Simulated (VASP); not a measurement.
**SrNiGe with PBEsol: from relaxation to properties**

How well does PBEsol reproduce what experiment finds for SrNiGe? The cell is relaxed first, and properties follow on it. The steps: full relaxation (PBEsol), second relaxation, single point with fields (PBEsol), bands along the symmetry lines (PBEsol), density of states (PBEsol), volume scan with PBEsol and fit for PBEsol. The start is a cell from a database of measured crystal structures.

Calculated with VASP 6.6.1; PBEsol, spin-polarised from a ferromagnetic start; plane waves and PAW (Sr_sv, Ni, Ge_d).

Experimental background.

“From one to three dimensions - corrugated 1D-NiGe ribbons as building block in alkaline-earth metal Ae-Ni-Ge phases. Crystal structure and chemical bonding in AeNiGe (Ae - Mg, Sr, Ba)” (2012, arxiv:1210.7613) reports for SrNiGe, orthorhombic anti-SnFCl type, by X-ray diffraction (induction-melted in sealed Ta tube, 300 K): lattice constant a (a, Pnma setting) 5.727 ± 0.001 Å; lattice constant b (b, Pnma setting) 4.174 ± 0.001 Å; lattice constant c (c, Pnma setting) 11.4 ± 0.003 Å.

### Step 1. The structure

Before any relaxation, the start is as follows. Symmetry: Pnma, No. 62, orthorhombic system. Conventional cell: a = 5.727 Å, b = 4.174 Å, c = 11.400 Å, α = 90.00°, β = 90.00°, γ = 90.00°. Sr has 2 Ni at 2.98 to 3.18 Å and 2 Ge at 3.33 Å nearest. Ni has 3 Ge at 2.31 to 2.39 Å and 2 Ni at 2.59 Å and 2 Sr at 2.98 to 3.18 Å nearest. Nearest to Ge lie 3 Ni at 2.31 to 2.39 Å and 2 Sr at 3.33 Å. Farther neighbours are not listed.

### Step 2. Full relaxation (PBEsol)

The start need not lie at this functional's minimum. ISIF = 3 frees volume, shape and positions, and EDIFFG sets the threshold on forces and stress at which the search stops. PBEsol restores the gradient expansion of exchange and is tuned for the cells of solids.

File INCAR:

```
SYSTEM = SrNiGe
PREC = Accurate
ENCUT = 410
EDIFF = 1E-06
NELM = 100
ISMEAR = 1
SIGMA = 0.2
LREAL = .FALSE.
ALGO = Normal
GGA = PS
NBANDS = 93
ISPIN = 2
MAGMOM = 0 0 0 0 1 1 1 1 0 0 0 0
LASPH = .TRUE.
LMAXMIX = 4
LORBIT = 11
LWAVE = .FALSE.
LCHARG = .FALSE.
KPAR = 4
NCORE = 2
IBRION = 2
NSW = 60
ISIF = 3
EDIFFG = -0.01
```

File POSCAR:

```
SrNiGe
1.0
    5.7268000000      0.0000000000      0.0000000000
    0.0000000000      4.1742000000      0.0000000000
    0.0000000000      0.0000000000     11.4000000000
Sr Ni Ge
4 4 4
Direct
    0.1194000000      0.2500000000      0.3563400000
    0.3806000000      0.7500000000      0.8563400000
    0.6194000000      0.2500000000      0.1436600000
    0.8806000000      0.7500000000      0.6436600000
    0.1006000000      0.2500000000      0.0441500000
    0.3994000000      0.7500000000      0.5441500000
    0.6006000000      0.2500000000      0.4558500000
    0.8994000000      0.7500000000      0.9558500000
    0.3646000000      0.2500000000      0.6287700000
    0.1354000000      0.7500000000      0.1287700000
    0.8646000000      0.2500000000      0.8712300000
    0.6354000000      0.7500000000      0.3712300000
```

File KPOINTS:

```
Automatic mesh
0
Gamma
4 6 2
0 0 0
```

The projector-augmented-wave data sets are Sr_sv, Ni and Ge_d (PBE family, release 64).

On the command line:

```sh
$ mpirun -np 8 vasp_std
```

Output:

```text
[banner, memory and clock lines left out]
running    8 mpi-ranks, on    1 nodes
 distrk:  each k-point on    2 cores,    4 groups
 distr:  one band on    2 cores,    1 groups

 POSCAR found type information on POSCAR SrNiGe
 POSCAR found :  3 types and      12 ions
|                                                                             |
|               ----> ADVICE to this user running VASP <----                  |
|                                                                             |
|     You enforced a specific xc type in the INCAR file but a different       |
|     [... a line on the potential file left out ...]
|     I HOPE YOU KNOW WHAT YOU ARE DOING!                                     |
|                                                                             |

 LDA part: xc-table for (Slater+PW92), standard interpolation
 POSCAR, INCAR and KPOINTS ok, starting setup
 FFT: planning ... GRIDC
 FFT: planning ... GRID_SOFT
 FFT: planning ... GRID
 WAVECAR not read
 entering main loop
       N       E                     dE             d eps       ncg     rms          rms(c)
DAV:   1     0.162761182249E+04    0.16276E+04   -0.48255E+04 11406   0.245E+03
DAV:   2     0.278909347599E+03   -0.13487E+04   -0.12476E+04  8928   0.798E+02
DAV:   3    -0.270172128685E+02   -0.30593E+03   -0.29368E+03  9044   0.230E+02
DAV:   4    -0.611033256829E+02   -0.34086E+02   -0.33335E+02 11382   0.776E+01
DAV:   5    -0.635860893629E+02   -0.24828E+01   -0.24563E+01 14760   0.177E+01    0.482E+01
DAV:   6    -0.821621089936E+02   -0.18576E+02   -0.12639E+02 13395   0.872E+01    0.475E+01
DAV:   7    -0.575750821959E+02    0.24587E+02   -0.70296E+01 11272   0.605E+01    0.145E+01
DAV:   8    -0.607229424333E+02   -0.31479E+01   -0.16221E+01 12624   0.203E+01    0.233E+01
DAV:   9    -0.581298212111E+02    0.25931E+01   -0.13161E+01 11820   0.257E+01    0.757E+00
DAV:  10    -0.582411802404E+02   -0.11136E+00   -0.10688E+00 10512   0.354E+00    0.697E+00
DAV:  11    -0.580947539207E+02    0.14643E+00   -0.12260E-01 12800   0.231E+00    0.471E+00
DAV:  12    -0.580297819029E+02    0.64972E-01   -0.73480E-02 13768   0.125E+00    0.318E+00
DAV:  13    -0.579995355309E+02    0.30246E-01   -0.23228E-02 13336   0.744E-01    0.224E+00
DAV:  14    -0.579735931179E+02    0.25942E-01   -0.25526E-02 12288   0.121E+00    0.847E-01
DAV:  15    -0.579725368649E+02    0.10563E-02   -0.13890E-02 13384   0.337E-01    0.549E-01
DAV:  16    -0.579721980563E+02    0.33881E-03   -0.12268E-03 13656   0.214E-01    0.134E-01
DAV:  17    -0.579722897674E+02   -0.91711E-04   -0.97620E-04 12304   0.154E-01    0.193E-01
DAV:  18    -0.579722697269E+02    0.20040E-04   -0.99824E-05 11224   0.637E-02    0.971E-02
DAV:  19    -0.579722707241E+02   -0.99719E-06   -0.18971E-05 11248   0.147E-02    0.450E-02
DAV:  20    -0.579722712204E+02   -0.49631E-06   -0.16824E-06  7384   0.528E-03
   1 F= -.57972271E+02 E0= -.57971054E+02  d E =-.579723E+02  mag=    -0.0014
 curvature:   0.00 expect dE= 0.000E+00 dE for cont linesearch  0.000E+00
 trial: gam= 0.00000 g(F)=  0.160E-01 g(S)=  0.217E+00 ort = 0.000E+00 (trialstep = 0.100E+01)
 search vector abs. value=  0.233E+00
 bond charge predicted
       N       E                     dE             d eps       ncg     rms          rms(c)
DAV:   1    -0.638788218919E+02   -0.59066E+01   -0.64401E+01 10157   0.570E+01    0.256E+01
DAV:   2    -0.798255326032E+02   -0.15947E+02   -0.10464E+02 11245   0.855E+01    0.416E+01
DAV:   3    -0.591938554730E+02    0.20632E+02   -0.38728E+01 11224   0.476E+01    0.115E+01
DAV:   4    -0.582046757939E+02    0.98918E+00   -0.89867E+00 13241   0.166E+01    0.517E+00
DAV:   5    -0.580555284843E+02    0.14915E+00   -0.22946E+00 13248   0.801E+00    0.352E+00
DAV:   6    -0.580236947343E+02    0.31834E-01   -0.20485E-01 12752   0.281E+00    0.291E+00
DAV:   7    -0.580248382360E+02   -0.11435E-02   -0.85153E-02 14481   0.987E-01    0.153E+00
DAV:   8    -0.580284559793E+02   -0.36177E-02   -0.19087E-02 13008   0.112E+00    0.114E+00
DAV:   9    -0.580255342829E+02    0.29217E-02   -0.42927E-03 12699   0.414E-01    0.942E-01
DAV:  10    -0.580249057029E+02    0.62858E-03   -0.84113E-04 13392   0.105E-01    0.617E-01
DAV:  11    -0.580241374287E+02    0.76827E-03   -0.61441E-04 13558   0.172E-01    0.148E-01
DAV:  12    -0.580240588624E+02    0.78566E-04   -0.50807E-04 12640   0.101E-01    0.727E-02
DAV:  13    -0.580240724986E+02   -0.13636E-04   -0.11167E-04 11342   0.321E-02    0.587E-02
DAV:  14    -0.580240710056E+02    0.14930E-05   -0.37594E-06  9472   0.787E-03    0.520E-02
DAV:  15    -0.580240641995E+02    0.68062E-05   -0.91028E-06 10377   0.204E-02    0.204E-02
DAV:  16    -0.580240630689E+02    0.11306E-05   -0.68207E-06 10960   0.137E-02    0.119E-02
DAV:  17    -0.580240629615E+02    0.10739E-06   -0.46882E-07  5293   0.339E-03
   2 F= -.58024063E+02 E0= -.58022747E+02  d E =-.517917E-01  mag=    -0.0000
[... from here on, the cycles between the ionic steps are left out ...]
   3 F= -.58049372E+02 E0= -.58048111E+02  d E =-.771009E-01  mag=    -0.0000
   4 F= -.58049345E+02 E0= -.58048086E+02  d E =-.770734E-01  mag=    -0.0000
   5 F= -.58055690E+02 E0= -.58054366E+02  d E =-.634582E-02  mag=    -0.0000
   6 F= -.58057402E+02 E0= -.58056068E+02  d E =-.805774E-02  mag=    -0.0000
   7 F= -.58057555E+02 E0= -.58056223E+02  d E =-.821013E-02  mag=     0.0000
   8 F= -.58059702E+02 E0= -.58058629E+02  d E =-.214710E-02  mag=    -0.0000
   9 F= -.58059966E+02 E0= -.58058973E+02  d E =-.241137E-02  mag=     0.0000
  10 F= -.58059807E+02 E0= -.58058968E+02  d E =-.225192E-02  mag=     0.0000
  11 F= -.58060010E+02 E0= -.58059068E+02  d E =-.245520E-02  mag=     0.0000
  12 F= -.58060312E+02 E0= -.58059399E+02  d E =-.302399E-03  mag=     0.0000
  13 F= -.58060356E+02 E0= -.58059465E+02  d E =-.346133E-03  mag=    -0.0000
  14 F= -.58060539E+02 E0= -.58059652E+02  d E =-.183150E-03  mag=    -0.0000
  15 F= -.58060745E+02 E0= -.58059867E+02  d E =-.389117E-03  mag=    -0.0000
  16 F= -.58060748E+02 E0= -.58059868E+02  d E =-.392377E-03  mag=    -0.0000
  17 F= -.58060802E+02 E0= -.58059914E+02  d E =-.532753E-04  mag=     0.0000
 ZBRENT: can't locate minimum, use default step
 trial-energy change:   -0.000053  1 .order   -0.000058   -0.000062   -0.000054
 step:   2.6358(harm=  5.4801)  dis= 0.00163  next Energy=   -58.061006 (dE=-0.257E-03)
 bond charge predicted
       N       E                     dE             d eps       ncg     rms          rms(c)
DAV:   1    -0.580616299849E+02   -0.82860E-03   -0.63116E-02 11824   0.112E+00    0.287E-01
DAV:   2    -0.580640302645E+02   -0.24003E-02   -0.14810E-02 10804   0.100E+00    0.532E-01
DAV:   3    -0.580609555321E+02    0.30747E-02   -0.81610E-03 12078   0.774E-01    0.901E-02
DAV:   4    -0.580608894555E+02    0.66077E-04   -0.45530E-04 12016   0.100E-01    0.513E-02
DAV:   5    -0.580608767705E+02    0.12685E-04   -0.26351E-05 14112   0.261E-02    0.380E-02
DAV:   6    -0.580608763881E+02    0.38242E-06   -0.72860E-06 11396   0.103E-02
  18 F= -.58060876E+02 E0= -.58059963E+02  d E =-.127934E-03  mag=     0.0000
 curvature:  -1.80 expect dE=-0.103E-03 dE for cont linesearch -0.329E-04
 trial: gam= 0.17257 g(F)=  0.382E-04 g(S)=  0.189E-04 ort = 0.416E-04 (trialstep = 0.105E+01)
 search vector abs. value=  0.743E-04
 reached required accuracy - stopping structural energy minimisation
```

The job ended after 26 min (8 MPI ranks of Intel Xeon Platinum 8488C (Sapphire Rapids), shared host; peak memory 3.6 GiB; 3.5 h of CPU time).

Lines that name or quote the potential files are left out of all logs, and their timing lines are given in words.

OUTCAR, selected parts (step 2):

```text
ion  position               nearest neighbor table
   1  0.119  0.250  0.356-   7 2.98   7 3.18  10 3.33  10 3.33   6 3.39   6 3.39   9 3.41  12 3.47
                            12 3.47   5 3.56  12 3.62  12 3.62   3 3.75   3 3.75   4 4.12   4 4.12
   2  0.381  0.750  0.856-   8 2.98   8 3.18   9 3.33   9 3.33   5 3.39   5 3.39  10 3.41  11 3.47
                            11 3.47   6 3.56  11 3.62  11 3.62   4 3.75   4 3.75   3 4.12   3 4.12
   3  0.619  0.250  0.144-   5 2.98   5 3.18  12 3.33  12 3.33   8 3.39   8 3.39  11 3.41  10 3.47
                            10 3.47   7 3.56  10 3.62  10 3.62   1 3.75   1 3.75   2 4.12   2 4.12
   4  0.881  0.750  0.644-   6 2.98   6 3.18  11 3.33  11 3.33   7 3.39   7 3.39  12 3.41   9 3.47
                             9 3.47   8 3.56   9 3.62   9 3.62   2 3.75   2 3.75   1 4.12   1 4.12
   5  0.101  0.250  0.044-  10 2.31  10 2.31  11 2.39   8 2.59   8 2.59   3 2.98   3 3.18   2 3.39
                             2 3.39   1 3.56
   6  0.399  0.750  0.544-   9 2.31   9 2.31  12 2.39   7 2.59   7 2.59   4 2.98   4 3.18   1 3.39
                             1 3.39   2 3.56
   7  0.601  0.250  0.456-  12 2.31  12 2.31   9 2.39   6 2.59   6 2.59   1 2.98   1 3.18   4 3.39
                             4 3.39   3 3.56
   8  0.899  0.750  0.956-  11 2.31  11 2.31  10 2.39   5 2.59   5 2.59   2 2.98   2 3.18   3 3.39
                             3 3.39   4 3.56
   9  0.365  0.250  0.629-   6 2.31   6 2.31   7 2.39   2 3.33   2 3.33   1 3.41   4 3.47   4 3.47
                             4 3.62   4 3.62
  10  0.135  0.750  0.129-   5 2.31   5 2.31   8 2.39   1 3.33   1 3.33   2 3.41   3 3.47   3 3.47
                             3 3.62   3 3.62
  11  0.865  0.250  0.871-   8 2.31   8 2.31   5 2.39   4 3.33   4 3.33   3 3.41   2 3.47   2 3.47
                             2 3.62   2 3.62
  12  0.635  0.750  0.371-   7 2.31   7 2.31   6 2.39   3 3.33   3 3.33   4 3.41   1 3.47   1 3.47
                             1 3.62   1 3.62

  LATTYP: Found a simple orthorhombic cell.
 ALAT       =     4.1742000000
 B/A-ratio  =     1.3719515117
 C/A-ratio  =     2.7310622395

 Subroutine GETGRP returns: Found  8 space group operations
 (whereof  2 operations were pure point group operations)

The static configuration has the point symmetry S_2 .
 The point group associated with its full space group is D_2h.

 Found     24 irreducible k-points:

   k-points           NKPTS =     24   k-points in BZ     NKDIM =     24   number of bands    NBANDS=     93

   dimension x,y,z NGX =    40 NGY =   28 NGZ =   80
   dimension x,y,z NGXF=    80 NGYF=   56 NGZF=  160

   ENCUT  =  410.0 eV  30.13 Ry    5.49 a.u.   9.45  6.89 18.82*2*pi/ulx,y,z

   NELECT =     136.0000    total number of electrons

 k-points in reciprocal lattice and weights: Automatic mesh
   0.00000000  0.00000000  0.00000000       0.021
   0.25000000  0.00000000  0.00000000       0.042
   0.50000000  0.00000000  0.00000000       0.021
   0.00000000  0.16666667  0.00000000       0.042
   0.25000000  0.16666667  0.00000000       0.083
   0.50000000  0.16666667  0.00000000       0.042
   0.00000000  0.33333333  0.00000000       0.042
   0.25000000  0.33333333  0.00000000       0.083
   0.50000000  0.33333333  0.00000000       0.042
[...]
0.25000000  0.50000000  0.50000000       0.042
   0.50000000  0.50000000  0.50000000       0.021

 average (electrostatic) potential at core
       1 -36.2364       2 -36.2364       3 -36.2364       4 -36.2364       5 -86.2696
       6 -86.2696       7 -86.2696       8 -86.2696       9 -73.5451      10 -73.5451
      11 -73.5451      12 -73.5451

 E-fermi :   4.7066

 spin component 1
 k-point     1 :       0.0000    0.0000    0.0000
  band No.  band energies     occupation
    ...
     63       3.5179      1.00000
     64       3.6194      1.00000
     65       4.1461      1.00027
     66       4.1753      1.00056
     67       4.3468      1.01447
     68       4.8998     -0.02122
     69       5.2451     -0.00047
     70       5.3313     -0.00005
     71       5.6588     -0.00000
     72       5.8879     -0.00000
    ...

 k-point     2 :       0.2500    0.0000    0.0000
  band No.  band energies     occupation
    ...
     64       3.5319      1.00000
     65       4.0994      1.00008
     66       4.2331      1.00205
     67       4.4540      1.03525
     68       4.6503      0.72800
     69       5.4646     -0.00000
     70       5.6657     -0.00000
     71       5.9816     -0.00000
     72       6.4439     -0.00000
     73       6.4900     -0.00000
    ...

 k-point     3 :       0.5000    0.0000    0.0000
  band No.  band energies     occupation
    ...
     64       3.4783      1.00000
     65       4.0896      1.00006
     66       4.0896      1.00006
     67       4.3955      1.02513
     68       4.3955      1.02513
     69       6.1681     -0.00000
     70       6.1681     -0.00000
     71       6.5362     -0.00000
     72       6.5362     -0.00000
     73       6.6589     -0.00000
    ...

 k-point     4 :       0.0000    0.1667    0.0000
  band No.  band energies     occupation
    ...
     64       3.4270      1.00000
     65       3.7858      1.00000
     66       3.8914      1.00000
     67       4.2253      1.00174
     68       4.5968      0.89581
     69       5.4522     -0.00000
     70       5.5645     -0.00000
     71       5.5943     -0.00000
     72       5.6457     -0.00000
     73       5.6883     -0.00000
    ...

 k-point     5 :       0.2500    0.1667    0.0000
  band No.  band energies     occupation
    ...
     64       3.4332      1.00000
     65       3.7205      1.00000
     66       3.7377      1.00000
     67       4.5285      1.00968
     68       4.6931      0.55672
     69       5.2789     -0.00020
     70       5.3982     -0.00001
     71       5.7064     -0.00000
     72       5.9278     -0.00000
     73       6.3833     -0.00000
    ...

 k-point     6 :       0.5000    0.1667    0.0000
  band No.  band energies     occupation
    ...
     64       3.3795      1.00000
     65       3.7158      1.00000
     66       3.7158      1.00000
     67       4.4076      1.02788
     68       4.4076      1.02788
     69       5.4223     -0.00000
     70       5.4223     -0.00000
     71       6.2348     -0.00000
     72       6.2348     -0.00000
     73       6.7380     -0.00000
    ...

  Total       -0.0572504      0.0331979     -0.0180546      0.0000000      0.0000000      0.0000000
  in kB       -0.3512473      0.2036789     -0.1107700      0.0000000      0.0000000      0.0000000
  external PRESSURE =      -0.0861128 kB  Pullay stress =       0.0000000 kB

  energy-cutoff  :      410.00
  volume of cell :      261.14
      direct lattice vectors                 reciprocal lattice vectors
     5.616628339 -0.000000000  0.000000000     0.178042758  0.000000000  0.000000000
    -0.000000000  4.135470173  0.000000000     0.000000000  0.241810473  0.000000000
     0.000000000  0.000000000 11.242818342     0.000000000  0.000000000  0.088945669

 POSITION                                       TOTAL-FORCE (eV/Angst)
 -----------------------------------------------------------------------------------
      0.66335      1.03387      4.01072        -0.008851      0.000000     -0.001850
      2.14497      3.10160      9.63213         0.008851     -0.000000     -0.001850
      3.47166      1.03387      1.61069        -0.008851      0.000000      0.001850
      4.95328      3.10160      7.23210         0.008851     -0.000000      0.001850
      0.54943      1.03387      0.50860         0.003193     -0.000000      0.002776
      2.25888      3.10160      6.13001        -0.003193      0.000000      0.002776
      3.35775      1.03387      5.11281         0.003193     -0.000000     -0.002776
      5.06720      3.10160     10.73422        -0.003193      0.000000     -0.002776
      2.04263      1.03387      7.07927         0.005746     -0.000000      0.008083
      0.76569      3.10160      1.45786        -0.005746      0.000000      0.008083
      4.85094      1.03387      9.78496         0.005746     -0.000000     -0.008083
      3.57400      3.10160      4.16355        -0.005746      0.000000     -0.008083
 -----------------------------------------------------------------------------------
    total drift:                                0.000000     -0.000000      0.000000

  FREE ENERGIE OF THE ION-ELECTRON SYSTEM (eV)
  ---------------------------------------------------
  free  energy   TOTEN  =       -58.0608763881 eV

  energy  without entropy=      -58.0581348892  energy(sigma->0) =      -58.05996256

 reached required accuracy - stopping structural energy minimisation

 total charge
# of ion       s       p       d       tot
------------------------------------------
    1        2.028   5.733   0.230   7.991
    2        2.028   5.733   0.230   7.991
    3        2.028   5.733   0.230   7.991
    4        2.028   5.733   0.230   7.991
    5        0.513   0.480   8.425   9.418
    6        0.513   0.480   8.425   9.418
    7        0.513   0.480   8.425   9.418
    8        0.513   0.480   8.425   9.418
    9        1.145   1.254  10.027  12.426
   10        1.145   1.254  10.027  12.426
   11        1.145   1.254  10.027  12.426
   12        1.145   1.254  10.027  12.426
--------------------------------------------------
tot         14.745  29.866  74.729 119.341

 magnetization (x)
# of ion       s       p       d       tot
------------------------------------------
    1       -0.000  -0.000   0.000  -0.000
    2       -0.000  -0.000   0.000  -0.000
    3       -0.000  -0.000   0.000  -0.000
    4       -0.000  -0.000   0.000  -0.000
    5       -0.000  -0.000   0.000   0.000
    6       -0.000  -0.000   0.000   0.000
    7       -0.000  -0.000   0.000   0.000
    8       -0.000  -0.000   0.000   0.000
    9       -0.000  -0.000  -0.000  -0.000
   10       -0.000  -0.000  -0.000  -0.000
   11       -0.000  -0.000  -0.000  -0.000
   12       -0.000  -0.000  -0.000  -0.000
--------------------------------------------------
tot         -0.000  -0.000   0.000  -0.000

[... 1 further part left out ...]
```

The moments of the start collapse, so the state is non-magnetic; other starts or orders were not tried. The k-mesh is coarse for a metal. The PAW data sets were made with PBE, which is usual practice but a small mismatch for other functionals. The run keeps the 8 symmetry operations of its start, so it cannot find a distortion of lower symmetry.

(Continued in part 2 of 7.)

[Lines on the potential files, build, host, timing and source positions are cut from VASP's logs without a mark.]

[Logs are printed without paths, hosts, clocks, repeated set-up lines and the standing remarks that a program may print on its own settings, such as how far it seeks lower states.]

[Hosts, paths, dates, database ids (printed as entryN), source tags and the programs' standing remarks are cut or masked in the printed files.]

[A measured line is paired with the nearest computed mode of its activity, which favours agreement.]

[In band tables of VASP the shares of atoms and orbitals are scaled to a sum of 1 inside the atoms' spheres.]
